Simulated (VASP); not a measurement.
A run of VASP 6.6.1:

File INCAR:

```
SYSTEM = LiRh
PREC = Accurate
ENCUT = 600
EDIFF = 1E-6
ISMEAR = -1
SIGMA = 0.05
LREAL = .False.
LASPH = .True.
NELM = 100
ALGO = Normal
ISIF = 3
LWAVE = .False.
LCHARG = .False.
METAGGA = R2SCAN
LMIXTAU = .True.
IBRION = 2
NSW = 60
EDIFFG = -0.01
```

File KPOINTS:

```
regular mesh
0
Gamma
  11 11 6
  0 0 0
```

File POSCAR:

```
LiRh
1.0
    2.6523004602      0.0000000000      0.0000000000
   -1.3261502301      2.2969595770      0.0000000000
    0.0000000000      0.0000000000      4.3266044100
Rh Li
1 1
Direct
    0.6666666667      0.3333333333      0.0000000000
    0.0000000000      0.0000000000      0.5000000000
```

Potentials or basis: VASP PAW PBE potentials, release 64 (Rh_pv, Li_sv).

Launch:

```bash
$ cat potpaw_PBE.64/Rh_pv/POTCAR potpaw_PBE.64/Li_sv/POTCAR > POTCAR
$ mpirun -np 1 vasp_std > vasp.out
```

Hardware: 1 thread of Intel(R) Xeon(R) Platinum 8488C (Sapphire Rapids) (shared host).

Estimate the wall time of this run.

Run time: 3.1 min on 1 thread of Intel(R) Xeon(R) Platinum 8488C (Sapphire Rapids), on a shared host, peak memory 0.18 GiB. Counts: scf iterations 39, k points 64, ion steps 3.
